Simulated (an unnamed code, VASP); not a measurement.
# AlP: VASP beside the unnamed code, part 2 of 2

Wanted: the spread between two codes on one cell, functional and k mesh. The cell is taken from a series of VASP runs on this material, whose earlier steps may have relaxed, scaled or displaced it; both programs get it as it stands.

VASP 6.6.1 and the unnamed code.

So far. Step 2 (VASP: band structure, HSE06): The k-mesh is coarse for exact exchange; levels may shift by about 0.1 eV on a finer one. The PAW data sets were made with PBE, which is usual practice but a small mismatch for other functionals.

**4. Differences**

Known differences besides the potentials themselves: exact exchange at q = 0 is treated differently, which shows on coarse meshes; VASP keeps PBE cores, the unnamed code makes them for the functional; the cutoff is 420 eV in the unnamed code and 350 eV in VASP; VASP takes a coarser grid for exact exchange (PRECFOCK = Fast). Total energies have different zeros and are not compared.

Both answers:

| quantity | unnamed code | VASP | difference |
| --- | --- | --- | --- |
| gap over the path points (eV) | 2.299 | 2.301 | -0.002 |

Levels at points of the path, from each program's valence-band top (eV; 3 filled, then empty):

```csv
k (reciprocal lattice),unnamed code,VASP
0.000 0.000 0.000,0.00 0.00 0.00 4.21 5.52 5.52,0.00 0.00 0.00 4.19 5.50 5.50
0.500 0.000 0.500,-5.82 -2.30 -2.30 2.30 3.27 12.42,-5.84 -2.31 -2.31 2.30 3.25 12.44
0.500 0.222 0.722,-5.40 -3.40 -3.00 4.99 6.41 7.64,-5.43 -3.41 -3.01 5.01 6.41 7.65
0.403 0.347 0.750,-5.49 -3.68 -2.02 3.42 6.08 9.16,-5.52 -3.69 -2.03 3.42 6.08 9.18
0.125 0.125 0.250,-2.34 -1.07 -0.16 5.22 5.62 5.99,-2.35 -1.07 -0.16 5.20 5.62 5.98
0.278 0.278 0.278,-3.89 -0.55 -0.55 4.11 6.12 6.12,-3.91 -0.55 -0.55 4.09 6.12 6.12
0.556 0.389 0.556,-5.80 -2.29 -1.21 4.26 5.98 6.80,-5.82 -2.30 -1.21 4.25 5.98 6.81
0.583 0.250 0.667,-5.47 -3.65 -2.17 3.66 6.11 8.84,-5.50 -3.66 -2.18 3.66 6.11 8.85
0.500 0.306 0.694,-5.39 -3.55 -2.50 5.00 6.32 7.52,-5.42 -3.55 -2.51 5.01 6.31 7.52
0.486 0.486 0.528,-6.04 -0.96 -0.86 3.79 5.70 5.84,-6.06 -0.97 -0.87 3.77 5.71 5.84
```

Among the levels compared at these points, filled levels agree within 32 meV and empty ones within 24 meV.

**5. VASP: band structure, PBE0**

Levels along a path test the potential and the projectors away from the mesh points.

The run reads the wave functions of an earlier VASP run, which isn't shown here.

INCAR

```
SYSTEM = AlP
PREC = Accurate
ENCUT = 350
EDIFF = 1E-06
NELM = 100
ISMEAR = 0
SIGMA = 0.03
LREAL = .FALSE.
ALGO = Normal
LHFCALC = .TRUE.
AEXX = 0.25
GGA = PE
LASPH = .TRUE.
NBANDS = 10
PRECFOCK = Fast
HFRCUT = -1
LORBIT = 11
LWAVE = .FALSE.
LCHARG = .FALSE.
KPAR = 8
```

POSCAR

```
AlP
1.0
    0.0000000000      2.7364837130      2.7364837130
    2.7364837130      0.0000000000      2.7364837130
    2.7364837130      2.7364837130      0.0000000000
P Al
1 1
Direct
    0.2500000000      0.2500000000      0.2500000000
    0.0000000000      0.0000000000      0.0000000000
```

KPOINTS

```
Automatic mesh
0
Gamma
5 5 5
0 0 0
```

KPOINTS_OPT

```
Line mode
10
Line-mode
Reciprocal
  0.00000000   0.00000000   0.00000000 GAMMA
  0.50000000   0.00000000   0.50000000 X

  0.50000000   0.00000000   0.50000000 X
  0.50000000   0.25000000   0.75000000 W

  0.50000000   0.25000000   0.75000000 W
  0.37500000   0.37500000   0.75000000 K

  0.37500000   0.37500000   0.75000000 K
  0.00000000   0.00000000   0.00000000 GAMMA

  0.00000000   0.00000000   0.00000000 GAMMA
  0.50000000   0.50000000   0.50000000 L

  0.50000000   0.50000000   0.50000000 L
  0.62500000   0.25000000   0.62500000 U

  0.62500000   0.25000000   0.62500000 U
  0.50000000   0.25000000   0.75000000 W

  0.50000000   0.25000000   0.75000000 W
  0.50000000   0.50000000   0.50000000 L

  0.50000000   0.50000000   0.50000000 L
  0.37500000   0.37500000   0.75000000 K

  0.62500000   0.25000000   0.62500000 U
  0.50000000   0.00000000   0.50000000 X
```

PAW data sets: P and Al (PBE family, release 64).

Command:

```bash
$ mpirun -np 8 vasp_std
```

Numbers of over 12 decimals in the logs are rounded to 6 here.

The program printed:

```text
[banner, memory and clock lines left out]
running    8 mpi-ranks, on    1 nodes
[...]
[... a notice as in an earlier step ...]

 LDA part: xc-table for (Slater+PW92), standard interpolation
 found WAVECAR, reading the header
 POSCAR, INCAR and KPOINTS ok, starting setup
[...]
HFRCUT set to (new)   10.694078
 reading WAVECAR
 the WAVECAR file was read successfully
 initial charge from wavefunction
 entering main loop
       N       E                     dE             d eps       ncg     rms          rms(c)
DAV:   1    -0.128713375309E+02   -0.12871E+02   -0.10960E+00   256   0.596E+00    0.963E+00
DAV:   2    -0.128801592120E+02   -0.88217E-02   -0.17913E-02   230   0.813E-01    0.663E+00
DAV:   3    -0.128786211963E+02    0.15380E-02   -0.10914E-03   228   0.211E-01    0.400E+00
DAV:   4    -0.128780297363E+02    0.59146E-03   -0.32584E-04   216   0.976E-02    0.238E+00
[...]
DAV:   8    -0.128777374035E+02    0.77341E-05   -0.25843E-06   204   0.106E-02    0.279E-01
DAV:   9    -0.128777350000E+02    0.24034E-05   -0.91496E-07   126   0.651E-03    0.162E-01
DAV:  10    -0.128777343159E+02    0.68415E-06   -0.44475E-07   114   0.476E-03
   1 F= -.12877734E+02 E0= -.12877734E+02  d E =-.282065E-16
 Start KPOINTS_OPT (optional k-point list driver)
k-point batch [1-10\100]
       N       E                     dE             ncg
DAV:   1     0.191290461419E+03   -0.10641E+04      200
DAV:   2    -0.355013406025E+02   -0.22679E+03      238
DAV:   3    -0.511056313714E+02   -0.15604E+02      270
DAV:   4    -0.512730599593E+02   -0.16743E+00      264
DAV:   5    -0.512749357669E+02   -0.18758E-02      250
DAV:   6    -0.512749588108E+02   -0.23044E-04      258
DAV:   7    -0.512749596429E+02   -0.83211E-06      258
[...]
k-point batch [91-100\100]
       N       E                     dE             ncg
DAV:   1     0.297151034248E+02   -0.25423E+04      216
DAV:   2    -0.122443621346E+03   -0.15216E+03      260
DAV:   3    -0.128476034710E+03   -0.60324E+01      282
DAV:   4    -0.128552149124E+03   -0.76114E-01      306
DAV:   5    -0.128552769980E+03   -0.62086E-03      306
DAV:   6    -0.128552773141E+03   -0.31611E-05      296
DAV:   7    -0.128552773163E+03   -0.21673E-07      272
```

OUTCAR, selected parts (step 5):

```text
 POSITION                                       TOTAL-FORCE (eV/Angst)
 -----------------------------------------------------------------------------------
      1.36824      1.36824      1.36824         0.000000     -0.000000      0.000000
      0.00000      0.00000      0.00000        -0.000000      0.000000     -0.000000
 -----------------------------------------------------------------------------------
    total drift:                               -0.000002     -0.000002     -0.000002

  FREE ENERGIE OF THE ION-ELECTRON SYSTEM (eV)
  ---------------------------------------------------
  free  energy   TOTEN  =       -12.8777343159 eV

  energy  without entropy=      -12.8777343159  energy(sigma->0) =      -12.87773432

[... 2 parts as in an earlier step ...]

[... 1 further part left out ...]
[key lines of the parts left out:]
E-fermi :   3.8421
```

The k-mesh is coarse for unscreened exact exchange, which converges slowly with it.

**6. The unnamed code: band structure, PBE0**

The same cell, functional, mesh and smearing now go to the unnamed code, which takes its cutoff from its data sets.

The cell is taken from a series of VASP runs on this material, whose earlier steps may have relaxed, scaled or displaced it; both programs get it as it stands.

input.yaml

```yaml
crystal:
  lattice:
    - [0.0, 2.736483713, 2.736483713]
    - [2.736483713, 0.0, 2.736483713]
    - [2.736483713, 2.736483713, 0.0]
  atoms:
    - { symbol: P, position: [0.25, 0.25, 0.25] }
    - { symbol: Al, position: [0.0, 0.0, 0.0] }
hamiltonian:
  xc: pbe0
  pseudopotentials: { kind: paw }
kpoints:
  mp_grid: { grid: [5, 5, 5] }
  band_path:
    path:
      - [0.0, 0.0, 0.0]
      - [0.5, 0.0, 0.5]
      - [0.5, 0.22222, 0.72222]
      - [0.40278, 0.34722, 0.75]
      - [0.125, 0.125, 0.25]
      - [0.27778, 0.27778, 0.27778]
      - [0.55556, 0.38889, 0.55556]
      - [0.58333, 0.25, 0.66667]
      - [0.5, 0.30556, 0.69444]
      - [0.48611, 0.48611, 0.52778]
      - [0.625, 0.25, 0.625]
      - [0.5, 0.0, 0.5]
    npoints: 1
scf:
  occupations: { method: gaussian, width: 0.03 }
  n_extra_bands: 7
output:
  forces: true
  stress: true
  eigenvalues: true
```

Command:

```bash
$ dft run input.yaml --threads 4 --pin off --max-ram 9216MiB --backend cpu --events-out ev --progress --plain --runs-dir out
```

The program printed:

```text
[...]
Crystal: 2 atoms, lattice volume = 40.983 Å³
Basis set: ecut = 420 eV, 821 PW (Γ), exchange–correlation on 54×54×54 points (8 copies of the dense FFT grid, shifted against one another)
Bands: 11, of which v1, the nominal top of the filled ones, is band 4 counted from 1 (3 counted from 0)
Symmetry: 24 space group operations
[...]
k-points: 10 of 125 (time reversal used)
[...]
P = ⅓ Tr σ = 0.1144 GPa (1.144 kbar)
--- Band table (eV; the first three rows and the last of 10) ---
  k-point 0: bands = [-8.6315, 4.1497, 4.1497, 4.1497, 9.0280, 10.3624, 10.3624, 10.3624, ... 3 higher]
  k-point 1: bands = [-8.1577, 1.5354, 3.8005, 3.8005, 9.2421, 10.9314, 10.9314, 12.0489, ... 3 higher]
  k-point 2: bands = [-7.0610, -1.4522, 3.3689, 3.3689, 8.5837, 10.7206, 10.7206, 14.1320, ... 3 higher]
  k-point 9: bands = [-6.2676, -1.1779, 0.7503, 1.7853, 9.6831, 10.9451, 11.5638, 14.6831, ... 3 higher]
[key lines of the parts left out:]
Free energy (F): -1295.772953 eV
Fermi energy:    5.766454 eV
```

Elapsed: 19 s, on 4 threads of Arm Neoverse V1, shared host; peak memory 0.62 GiB.

**7. Differences**

The two programs side by side:

| quantity | unnamed code | VASP | difference |
| --- | --- | --- | --- |
| gap over the path points (eV) | 2.969 | 2.983 | -0.014 |

Levels at points of the path, from each program's valence-band top (eV; 3 filled, then empty):

| k (reciprocal lattice) | unnamed code | VASP |
| --- | --- | --- |
| 0.000 0.000 0.000 | 0.00 0.00 0.00 4.88 6.21 6.21 | 0.00 0.00 0.00 4.87 6.21 6.21 |
| 0.500 0.000 0.500 | -5.88 -2.32 -2.32 2.97 3.95 13.15 | -5.90 -2.32 -2.32 2.98 3.95 13.18 |
| 0.500 0.222 0.722 | -5.46 -3.45 -3.05 5.69 7.12 8.36 | -5.48 -3.45 -3.05 5.71 7.13 8.38 |
| 0.403 0.347 0.750 | -5.55 -3.74 -2.05 4.10 6.79 9.89 | -5.57 -3.73 -2.05 4.11 6.80 9.91 |
| 0.125 0.125 0.250 | -2.38 -1.07 -0.15 5.90 6.32 6.69 | -2.38 -1.07 -0.14 5.89 6.32 6.68 |
| 0.278 0.278 0.278 | -3.95 -0.56 -0.56 4.78 6.82 6.82 | -3.95 -0.56 -0.56 4.77 6.83 6.83 |
| 0.556 0.389 0.556 | -5.87 -2.32 -1.22 4.94 6.68 7.51 | -5.89 -2.32 -1.22 4.95 6.69 7.53 |
| 0.583 0.250 0.667 | -5.54 -3.71 -2.19 4.34 6.82 9.56 | -5.56 -3.71 -2.20 4.35 6.83 9.58 |
| 0.500 0.306 0.694 | -5.45 -3.60 -2.53 5.70 7.02 8.23 | -5.47 -3.60 -2.53 5.72 7.02 8.25 |
| 0.486 0.486 0.528 | -6.11 -0.97 -0.86 4.47 6.40 6.54 | -6.12 -0.97 -0.87 4.46 6.42 6.55 |

Among the levels compared at these points, filled levels agree within 23 meV and empty ones within 26 meV.

**8. Summary of results**

* difference in gap over the path points (band structure, HSE06): -0.0025 eV
* difference in gap over the path points (band structure, PBE0): -0.014 eV

What this shows: The difference in gap over the path points is -0.014 eV (band structure, PBE0), within the 0.08 eV picked in this series as the mark of a large difference. How closely two codes agree says nothing of how well the functional describes the real material.

[Lines on the potential files, build, host, timing and source positions are cut from VASP's logs without a mark.]

[Logs are printed without paths, hosts, clocks, repeated set-up lines and the standing remarks that a program may print on its own settings, such as how far it seeks lower states.]

[Hosts, paths, dates, database ids (printed as entryN), source tags and the programs' standing remarks are cut or masked in the printed files.]
